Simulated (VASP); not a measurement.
# LaI (P6_3/mmc) in VASP: relaxation of cell and atoms with BLYP+D3(BJ)

Aim: the relaxation of cell and atoms of LaI with BLYP+D3(BJ).

All numbers are computed with VASP 6.6.1; they aren't measurements. Logs are shortened: lines on timing, memory, paths and dates and some standing lists are left out, and cuts for length are marked.

## (1) The cell of the first run

It takes space group P6_3/mmc (No. 194, hexagonal). The conventional cell has a = 3.929 Å, b = 3.929 Å, c = 9.712 Å, α = 90.00°, β = 90.00°, γ = 120.00°. La (site symmetry -3m) has 6 I at 3.32 Å and 6 La at 3.93 Å within 4.4 Å. I (site symmetry -6m2) has 6 La at 3.32 Å and 6 I at 3.93 Å within 4.4 Å.

## (2) Relaxation of cell and atoms, BLYP+D3(BJ)

INCAR

```
SYSTEM = LaI
PREC     = Accurate       ! precision mode
ENCUT    = 500            ! plane-wave cutoff, eV
EDIFF    = 1E-7           ! SCF threshold, eV
ISMEAR   = 0              ! smearing method
SIGMA    = 0.1            ! smearing width, eV
LREAL    = .False.        ! projectors in reciprocal space
LASPH    = .True.         ! aspherical terms in the spheres
NELM     = 300            ! most SCF steps
ALGO     = All            ! electronic algorithm
ISIF     = 3              ! what is computed and relaxed
LWAVE    = .False.        ! write WAVECAR
LCHARG   = .False.        ! write CHGCAR
GGA      = B5             ! functional
ALDAX    = 1.0          
AGGAX    = 1.0          
AGGAC    = 1.0          
ALDAC    = 0.0          
IVDW     = 12             ! dispersion correction
VDW_S6   = 1.0          
VDW_S8   = 2.6996       
VDW_A1   = 0.4298       
VDW_A2   = 4.2359       
IBRION   = 2              ! ionic algorithm
NSW      = 80             ! ionic steps
EDIFFG   = -0.01          ! ionic threshold
GGA_COMPAT= .False.      
NELMIN   = 4            
LMAXMIX  = 6              ! l up to which the mixer works
ISEARCH  = 1            
KPAR     = 4
```

KPOINTS

```
regular mesh
0
Gamma
  6 6 3
  0 0 0
```

POSCAR

```
LaI
1.0
    3.9292000000      0.0000000000      0.0000000000
   -1.9646000000      3.4027870200      0.0000000000
    0.0000000000      0.0000000000      9.7120000000
La I
2 2
Direct
    0.0000000000      0.0000000000      0.0000000000
    0.0000000000      0.0000000000      0.5000000000
    0.3333333333      0.6666666667      0.2500000000
    0.6666666667      0.3333333333      0.7500000000
```

Potentials or basis: VASP PAW PBE potentials, release 64 (La, I).

Command:

```sh
> cat potpaw_PBE.64/La/POTCAR potpaw_PBE.64/I/POTCAR > POTCAR
> mpirun -np 4 vasp_std > vasp.out
```

OUTCAR:

```text
SYSTEM = LaI
   PREC = Accurate
   ENCUT = 500
   EDIFF = 1E-7
   ISMEAR = 0
   LREAL = .False.
   LASPH = .True.
   NELM = 300
   ISIF = 3
   GGA = B5
   IVDW = 12
   IBRION = 2
   NSW = 80
   EDIFFG = -0.01
   NELMIN = 4
 IVDW          = 12

 ion  position               nearest neighbor table
   1  0.000  0.000  0.000-   3 3.32   4 3.32   4 3.32   3 3.32   4 3.32   3 3.32
   2  0.000  0.000  0.500-   3 3.32   4 3.32   4 3.32   3 3.32   4 3.32   3 3.32
   3  0.333  0.667  0.250-   1 3.32   2 3.32   1 3.32   2 3.32   1 3.32   2 3.32
   4  0.667  0.333  0.750-   1 3.32   2 3.32   1 3.32   2 3.32   1 3.32   2 3.32

  LATTYP: Found a hexagonal cell.
 ALAT       =     3.9292000000
 C/A-ratio  =     2.4717499745

  Lattice vectors:

 A1 = (   3.9292000000,   0.0000000000,   0.0000000000)
 A2 = (  -1.9646000000,   3.4027870200,   0.0000000000)
 A3 = (   0.0000000000,   0.0000000000,   9.7120000000)

Analysis of symmetry for initial positions (statically):
=====================================================================
 Subroutine PRICEL returns:
 Original cell was already a primitive cell.

 Routine SETGRP: Setting up the symmetry group for a
 hexagonal supercell.

 Subroutine GETGRP returns: Found 24 space group operations
 (whereof 12 operations were pure point group operations)
 out of a pool of 24 trial point group operations.

The static configuration has the point symmetry D_3d.
 The point group associated with its full space group is D_6h.

Analysis of symmetry for dynamics (positions and initial velocities):
=====================================================================
 Subroutine PRICEL returns:
 Original cell was already a primitive cell.

 Routine SETGRP: Setting up the symmetry group for a
 hexagonal supercell.

 Subroutine GETGRP returns: Found 24 space group operations
 (whereof 12 operations were pure point group operations)
 out of a pool of 24 trial point group operations.

The dynamic configuration has the point symmetry D_3d.
 The point group associated with its full space group is D_6h.

 Subroutine INISYM returns: Found 24 space group operations
 (whereof 12 operations are pure point group operations),
 and found     1 'primitive' translations

----------------------------------------------------------------------------------------

                                     Primitive cell

  volume of cell :     129.8517

  direct lattice vectors                    reciprocal lattice vectors
     3.929200000  0.000000000  0.000000000     0.254504734  0.146938376  0.000000000
    -1.964600000  3.402787020  0.000000000     0.000000000  0.293876753  0.000000000
     0.000000000  0.000000000  9.712000000     0.000000000  0.000000000  0.102965404

  length of vectors
     3.929200000  3.929200003  9.712000000     0.293876753  0.293876753  0.102965404

  position of ions in fractional coordinates (direct lattice)
     0.000000000  0.000000000  0.000000000
     0.000000000  0.000000000  0.500000000
     0.333333333  0.666666667  0.250000000
     0.666666667  0.333333333  0.750000000

  ion indices of the primitive-cell ions
   primitive index   ion index
                 1           1
                 2           2
                 3           3
                 4           4

----------------------------------------------------------------------------------------

 KPOINTS: regular mesh

Automatic generation of k-mesh.
 Grid dimensions read from file:
 generate k-points for:    6    6    3

 Generating k-lattice:

  Cartesian coordinates                     Fractional coordinates (reciprocal lattice)
     0.042417456  0.024489729  0.000000000     0.166666667  0.000000000  0.000000000
     0.000000000  0.048979459  0.000000000     0.000000000  0.166666667  0.000000000
     0.000000000  0.000000000  0.034321801     0.000000000  0.000000000  0.333333333

  Length of vectors
     0.048979459  0.048979459  0.034321801

  Shift w.r.t. Gamma in fractional coordinates (k-lattice)
     0.000000000  0.000000000  0.000000000

 Subroutine IBZKPT returns following result:
 ===========================================

 Found     14 irreducible k-points:

 Following reciprocal coordinates:
            Coordinates               Weight
  0.000000  0.000000  0.000000      1.000000
  0.166667  0.000000  0.000000      6.000000
  0.333333  0.000000  0.000000      6.000000
  0.500000  0.000000  0.000000      3.000000
  0.166667  0.166667  0.000000      6.000000
  0.333333  0.166667  0.000000     12.000000
  0.333333  0.333333  0.000000      2.000000
  0.000000  0.000000  0.333333      2.000000
  0.166667  0.000000  0.333333     12.000000
  0.333333  0.000000  0.333333     12.000000
  0.500000  0.000000  0.333333      6.000000
  0.166667  0.166667  0.333333     12.000000
  0.333333  0.166667  0.333333     24.000000
  0.333333  0.333333  0.333333      4.000000
   k-points           NKPTS =     14   k-points in BZ     NKDIM =     14   number of bands    NBANDS=     22
   number of dos      NEDOS =    301   number of ions     NIONS =      4
   total plane-waves  NPLWV =  64800
   dimension x,y,z NGX =    30 NGY =   30 NGZ =   72
   dimension x,y,z NGXF=    60 NGYF=   60 NGZF=  144
   ions per type =               2   2
   NGX,Y,Z   is equivalent  to a cutoff of  12.69, 12.69, 12.32 a.u.
   NGXF,Y,Z  is equivalent  to a cutoff of  25.39, 25.39, 24.65 a.u.
 SYSTEM =  LaI
   PREC   = accura    normal or accurate (medium, high low for compatibility)
   ISTART =      0    job   : 0-new  1-cont  2-samecut
   ICHARG =      2    charge: 1-file 2-atom 10-const
   ISPIN  =      1    spin polarized calculation?
   LNONCOLLINEAR =      F non collinear calculations
   LSORBIT =      F    spin-orbit coupling
   LASPH  =      T    aspherical Exc in radial PAW
   ENCUT  =  500.0 eV  36.75 Ry    6.06 a.u.   7.16  7.16 17.71*2*pi/ulx,y,z
   NELM   =    300;   NELMIN=  4; NELMDL= -5     # of ELM steps
   EDIFF  = 0.1E-06   stopping-criterion for ELM
   LREAL  =      F    real-space projection
   EDIFFG = -.1E-01   stopping-criterion for IOM
   NSW    =     80    number of steps for IOM
   IBRION =      2    ionic relax: 0-MD 1-quasi-New 2-CG
   NFREE  =      1    steps in history (QN), initial steepest desc. (CG)
   ISIF   =      3    stress and relaxation
   ISYM   =      2    0-nonsym 1-usesym 2-fastsym
   POTIM  = 0.5000    time-step for ionic-motion
   TEBEG  =    0.0;   TEEND  =   0.0 temperature during run
   PSTRESS=    0.0 pullay stress
   NELECT =      36.0000    total number of electrons
   NUPDOWN=      -1.0000    fix difference up-down
   EMIN   =  10.00;   EMAX   =-10.00  energy-range for DOS
   EFERMI =   0.00;   METHOD = LEGACY
   ISMEAR =     0;   SIGMA  =   0.10  broadening in eV -4-tet -1-fermi 0-gaus
   EFERMI_NEDOS =   21; number of points for ismear=-14 and -15
   IALGO  =     58    algorithm
   IMIX   =      4    mixing-type and parameters
     AMIX     =   0.40;   BMIX     =  1.00
     AMIX_MAG =   1.60;   BMIX_MAG =  1.00
  volume/ion in A,a.u.               =      32.46       219.07
  Fermi-wavevector in a.u.,A,eV,Ry     =   1.067480  2.017245 15.504027  1.139514
  Thomas-Fermi vector in A             =   2.203098
   LORBIT       =      0    0 simple, 1 ext, 2 COOP (PROOUT), +10 PAW based schemes
   GGA     = B5    functional components
   LHFCALC =     F    Hartree Fock is set to
   AEXX    =    0.0000 exact exchange contribution
   IVDW    =    12    specifies the selected vdW correction
   LEPSILON=     F    determine dielectric tensor
   LRPA    =     F    only Hartree local field effects (RPA)
 conjugate gradient relaxation of ions
 non-spin polarized calculation
 Gauss-broadening in eV      SIGMA  =   0.10
  energy-cutoff  :      500.00
  volume of cell :      129.85
 maximum number of plane-waves:      3351
 NGX is ok and might be reduce to    30
   NGX = 15   NGY = 15   NGZ = 35

--------------------------------------- Ionic step        1  -------------------------------------------

 number of electron      35.9999998 magnetization

 Free energy of the ion-electron system (eV)
  ---------------------------------------------------
  ext. energy  EPLUGINS =         0.00000000
  ---------------------------------------------------
  free energy    TOTEN  =       -14.11493748 eV

  energy without entropy =      -14.10480595  energy(sigma->0) =      -14.10987171

------------------------ aborting loop because EDIFF is reached ----------------------------------------

 Edisp (eV)   -4.29048

 E8    (eV) :    -3.3746

  FORCE on cell =-STRESS in cart. coord.  units (eV):
  Direction    XX          YY          ZZ          XY          YZ          ZX
  --------------------------------------------------------------------------------------
  -------------------------------------------------------------------------------------
  Total      -0.42186    -0.42186    -0.22834     0.00000     0.00000     0.00000
  in kB      -5.20511    -5.20511    -2.81736     0.00000     0.00000     0.00000
  external pressure =       -4.41 kB  Pullay stress =        0.00 kB
[... 149 lines left out ...]
  energy  without entropy=      -18.3978723315  energy(sigma->0) =      -18.40265853

--------------------------------------- Ionic step        5  -------------------------------------------

 number of electron      35.9999998 magnetization

 Free energy of the ion-electron system (eV)
  ---------------------------------------------------
  ext. energy  EPLUGINS =         0.00000000
  ---------------------------------------------------
  free energy    TOTEN  =       -14.07312531 eV

  energy without entropy =      -14.06376246  energy(sigma->0) =      -14.06844389

 E-fermi :   9.5819     XC(G=0):  -9.1854

 val. band max:        9.5533235821   @ k =   0.1667   0.0000   0.0000
 cond. band min:       9.6456044705   @ k =   0.1667   0.1667   0.0000
 fundamental gap:      0.0922808883
 Fermi energy:         9.5819415999

 k-point     1 :       0.0000    0.0000    0.0000
  band No.  band energies     occupation
      1     -23.8164      2.00000
      2     -23.8111      2.00000
      3      -8.3472      2.00000
      4      -7.7615      2.00000
      5      -7.1066      2.00000
      6      -7.1066      2.00000
[... 374 lines left out ...]
  FREE ENERGIE OF THE ION-ELECTRON SYSTEM (eV)
  ---------------------------------------------------
  free  energy   TOTEN  =       -18.4074930555 eV

  energy  without entropy=      -18.3981298555  energy(sigma->0) =      -18.40281146

 reached required accuracy - stopping structural energy minimisation
```

Wall time 6.3 min (4 MPI ranks of Intel Xeon 6975P-C (Granite Rapids), shared host); peak memory 0.29 GiB.

What came out:

```yaml
Free_energy: -18.4075 eV
Relaxed_volume: 32.15 Å³/atom
Relaxed_cell: a = 3.910 Å, b = 3.910 Å, c = 9.716 Å, α = 90.00°, β = 90.00°, γ = 120.00°
Space_group_after_relaxing_to_0.1_Å: P6_3/mmc (No. 194)
Energy_gained_by_relaxing: 0.5 meV/atom
Ionic_steps: 5
Pressure_after_relaxing: 0.0 GPa
Band_gap_on_the_k_mesh: zero (bands 18 and 19 overlap by 0.29 eV)
Dispersion_energy_per_atom: -1.084 eV
```

The path:
```csv
step,energy change (eV),largest force (eV/Å),pressure (GPa),volume (Å³)
1,0.0000,0.0000,-0.44,129.85
2,-0.0017,0.0000,0.16,128.18
3,-0.0019,0.0000,0.02,128.56
4,-0.0020,0.0000,0.01,128.58
5,-0.0021,0.0000,0.00,128.61
```

Final structure:
```
La I
1.0
     3.90952    0.00000    0.00000
    -1.95476    3.38574    0.00000
     0.00000    0.00000    9.71599
La I
2 2
Direct
  0.00000 0.00000 0.00000
  0.00000 0.00000 0.50000
  0.33333 0.66667 0.25000
  0.66667 0.33333 0.75000
```

Levels at points of the mesh, in eV from the Fermi level:
| k point | band 14 | band 15 | band 16 | band 17 | band 18 | band 19 | band 20 | band 21 | band 22 |
| --- | --- | --- | --- | --- | --- | --- | --- | --- | --- |
| (0.00, 0.00, 0.00) | -3.54 | -3.14 | -3.14 | -1.93 | -0.18 | 0.62 | 0.77 | 0.88 | 0.90 |
| (0.50, 0.00, 0.00) | -4.52 | -4.36 | -3.81 | -1.43 | -1.26 | 0.77 | 1.04 | 1.04 | 1.09 |

Caveat: the dispersion term is far too large for a dense solid, which distorts pressure and volume; the PAW data sets were made with another functional, which shifts forces and pressure a little; spin-orbit coupling is left out, which moves the levels of the heavy elements.

The gap in the log of VASP goes by the Fermi energy; the results here count the filled bands.